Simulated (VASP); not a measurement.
# TaC (Tantalcarbide): input slips in a relaxation and what they do, part 2 of 2

Aim: see how common mistakes in a VASP relaxation show up, on TaC (Tantalcarbide). The starting structure is a measured crystal structure from the Crystallography Open Database. The first relaxation on each setting starts from this cell expanded by 3 % in volume.

VASP 6.6.1.

Results so far: reference 10.97 Å³ an atom; an ionic step far too long 10.97 Å³ an atom; a smearing far too wide 11.15 Å³ an atom.

## Step 5: Relaxation with too few ionic steps

Level of this step: PBEsol; plane waves and PAW (Ta_pv, C) (VASP).

A slip made on purpose: too few ionic steps. Against step 2 the input has NSW = 2 (also changed: NELM).

The input, INCAR:

```
SYSTEM = TaC
PREC = Accurate
ENCUT = 520
EDIFF = 1E-06
NELM = 60
ISMEAR = 1
SIGMA = 0.15
LREAL = .FALSE.
ALGO = Normal
GGA = PS
NBANDS = 13
LASPH = .TRUE.
LORBIT = 11
LWAVE = .FALSE.
LCHARG = .FALSE.
KPAR = 8
IBRION = 2
NSW = 2
ISIF = 3
EDIFFG = -0.006
```

The input, POSCAR:

```
TaC
1.0
    0.0000000000      2.2490509390      2.2490509390
    2.2490509390      0.0000000000      2.2490509390
    2.2490509390      2.2490509390      0.0000000000
Ta C
1 1
Direct
    0.0000000000      0.0000000000      0.0000000000
    0.5000000000      0.5000000000      0.5000000000
```

The input, KPOINTS:

```
Automatic mesh
0
Gamma
18 18 18
0 0 0
```

Potentials, in the order of the species: Ta_pv and C (PBE family, release 64).

Run with:

```sh
> mpirun -np 8 vasp_std
```

Output:

```text
[... set-up lines as in an earlier step ...]
 entering main loop
       N       E                     dE             d eps       ncg     rms          rms(c)
[... 13 cycles as in an earlier step ...]
   1 F= -.23487958E+02 E0= -.23487162E+02  d E =-.234880E+02
[...]
N       E                     dE             d eps       ncg     rms          rms(c)
DAV:   1    -0.242103862232E+02   -0.72243E+00   -0.27845E+01  5085   0.651E+01    0.117E+01
DAV:   2    -0.235291754197E+02    0.68121E+00   -0.88100E-01  6055   0.120E+01    0.418E+00
DAV:   3    -0.233401788000E+02    0.18900E+00   -0.32487E-01  5810   0.636E+00    0.607E-01
DAV:   4    -0.233332238161E+02    0.69550E-02   -0.20168E-02  6280   0.158E+00    0.591E-01
DAV:   5    -0.233337484110E+02   -0.52459E-03   -0.16536E-03  6781   0.388E-01    0.492E-02
DAV:   6    -0.233337502649E+02   -0.18539E-05   -0.62667E-05  5785   0.725E-02    0.274E-02
DAV:   7    -0.233337500243E+02    0.24057E-06   -0.15206E-06  5046   0.148E-02
   2 F= -.23333750E+02 E0= -.23333010E+02  d E =0.154208E+00
 trial-energy change:    0.154208  1 .order    0.167509   -0.198692    0.533711
 step:   0.2939(harm=  0.2713)  dis= 0.00000  next Energy=   -23.517493 (dE=-0.295E-01)
```

Elapsed: 8.4 s, on 8 MPI ranks of Intel Xeon 6975P-C (Granite Rapids), shared host; peak memory 1.5 GiB.

Parts of OUTCAR (step 5):

```text
  Total        4.4509661      4.4509661      4.4509661      0.0000000     -0.0000000     -0.0000000
  in kB      354.2273783    354.2273783    354.2273783      0.0000000     -0.0000000     -0.0000000
  external PRESSURE =     354.2273783 kB  Pullay stress =       0.0000000 kB

 POSITION                                       TOTAL-FORCE (eV/Angst)
 -----------------------------------------------------------------------------------
      4.31831      4.31831      4.31831         0.000000      0.000000     -0.000000
      2.15916      2.15916      2.15916         0.000000      0.000000      0.000000
 -----------------------------------------------------------------------------------
    total drift:                                0.000000     -0.000000     -0.000000

  FREE ENERGIE OF THE ION-ELECTRON SYSTEM (eV)
  ---------------------------------------------------
  free  energy   TOTEN  =       -23.3337500243 eV

  energy  without entropy=      -23.3315307560  energy(sigma->0) =      -23.33301027

[... 1 part as in an earlier step ...]

[... 2 further parts left out ...]
[key lines of the parts left out:]
E-fermi :   9.1869
```

The relaxation used up its 2 ionic steps (NSW) before forces and stress met EDIFFG.

## Step 6: Relaxation with a leftover external pressure of 100 kbar

A slip made on purpose: a leftover external pressure of 100 kbar. Against step 2 the input has PSTRESS = 100 (also changed: NELM).

Edit INCAR of step 5 so:

```diff
@@ -17,4 +17,5 @@
 IBRION = 2
-NSW = 2
+NSW = 50
 ISIF = 3
 EDIFFG = -0.006
+PSTRESS = 100
```

POSCAR is that of step 5.

KPOINTS is that of step 5.

Run with:

```sh
> mpirun -np 8 vasp_std
```

Output:

```text
[... set-up lines as in an earlier step ...]
 entering main loop
       N       E                     dE             d eps       ncg     rms          rms(c)
[... 13 cycles as in an earlier step ...]
   1 F= -.22067863E+02 E0= -.22067068E+02  d E =-.220679E+02
[... from here on, the cycles between the ionic steps are left out ...]
   2 F= -.21360007E+02 E0= -.21359356E+02  d E =0.707856E+00
   3 F= -.22168058E+02 E0= -.22167285E+02  d E =-.100195E+00
   4 F= -.22168483E+02 E0= -.22167712E+02  d E =-.100620E+00
   5 F= -.22168491E+02 E0= -.22167721E+02  d E =-.100628E+00
   6 F= -.22168474E+02 E0= -.22167703E+02  d E =0.174035E-04
   7 F= -.22168498E+02 E0= -.22167728E+02  d E =-.670834E-05
[...]
reached required accuracy - stopping structural energy minimisation
```

Elapsed: 17 s, on 8 MPI ranks; peak memory 1.7 GiB.

From OUTCAR (step 6):

```text
  Total        1.3315303      1.3315303      1.3315303      0.0000000      0.0000000      0.0000000
  in kB       99.9587341     99.9587341     99.9587341      0.0000000      0.0000000      0.0000000
  external PRESSURE =      -0.0412659 kB  Pullay stress =     100.0000000 kB

 POSITION                                       TOTAL-FORCE (eV/Angst)
 -----------------------------------------------------------------------------------
      0.00000      0.00000      0.00000        -0.000000      0.000000      0.000000
      2.20159      2.20159      2.20159         0.000000      0.000000     -0.000000
 -----------------------------------------------------------------------------------
    total drift:                                0.000000     -0.000000     -0.000000

  FREE ENERGIE OF THE ION-ELECTRON SYSTEM (eV)
  ---------------------------------------------------
  free  energy   TOTEN  =       -23.5005779732 eV

  energy  without entropy=      -23.4982670205  energy(sigma->0) =      -23.49980766

[... 2 parts as in an earlier step ...]

[... 2 further parts left out ...]
[key lines of the parts left out:]
E-fermi :   8.5786
```

With a leftover external pressure of 100 kbar the cell ends at 10.671 Å³ an atom, -2.72 % from the reference.

## Step 7: Comparison

```tsv
run	ended	volume (Å³/atom)	change (%)	bulk modulus (GPa)	pressure left (GPa)	core minutes
reference	converged	10.969	-	345.1	-0.04	1.87
an ionic step far too long	converged	10.967	-0.02	-	0.03	2.37
a smearing far too wide	converged	11.152	1.66	313.8	-0.08	1.65
too few ionic steps	not converged	-	-	-	-	1.12
a leftover external pressure of 100 kbar	converged	10.671	-2.72	-	10.0	2.29
```

Core minutes are wall time times ranks, summed over the relaxations behind a row (those for a bulk modulus apart), on shared hosts.

## Step 8: What came out

| Item | Value |
| --- | --- |
| volume of the reference | 10.97 Å³/atom |
| volume against the reference, an ionic step far too long | -0.02 % |
| volume against the reference, a smearing far too wide | +1.66 % |
| volume against the reference, a leftover external pressure of 100 kbar | -2.72 % |
| run with too few ionic steps | not converged |

The run with too few ionic steps didn't converge. Finished, but with signs in the output that stand out against the reference: an ionic step far too long, with the volume changed by less than 0.1 % (signs: an energy that rises by up to 3.9 eV an atom on the way); a smearing far too wide, with the volume changed by +1.7 % (signs: -6.1 GPa at the first ionic step (of the first relaxations, not shown; reference: -11.7 GPa) and a large entropy term in the energy); a leftover external pressure of 100 kbar, with the volume changed by -2.7 % (signs: the Pulay stress that OUTCAR prints, which here is the typed pressure and an energy that rises by up to 0.4 eV an atom on the way). The reference was restarted once and the runs with a slip weren't, so their cells may not have settled fully. Further runs on this material are not shown.

[Lines on the potential files, build, host, timing and source positions are cut from VASP's logs without a mark.]

[Logs are printed without paths, hosts, clocks, repeated set-up lines and the standing remarks that a program may print on its own settings, such as how far it seeks lower states.]

[Hosts, paths, dates, database ids (printed as entryN), source tags and the programs' standing remarks are cut or masked in the printed files.]
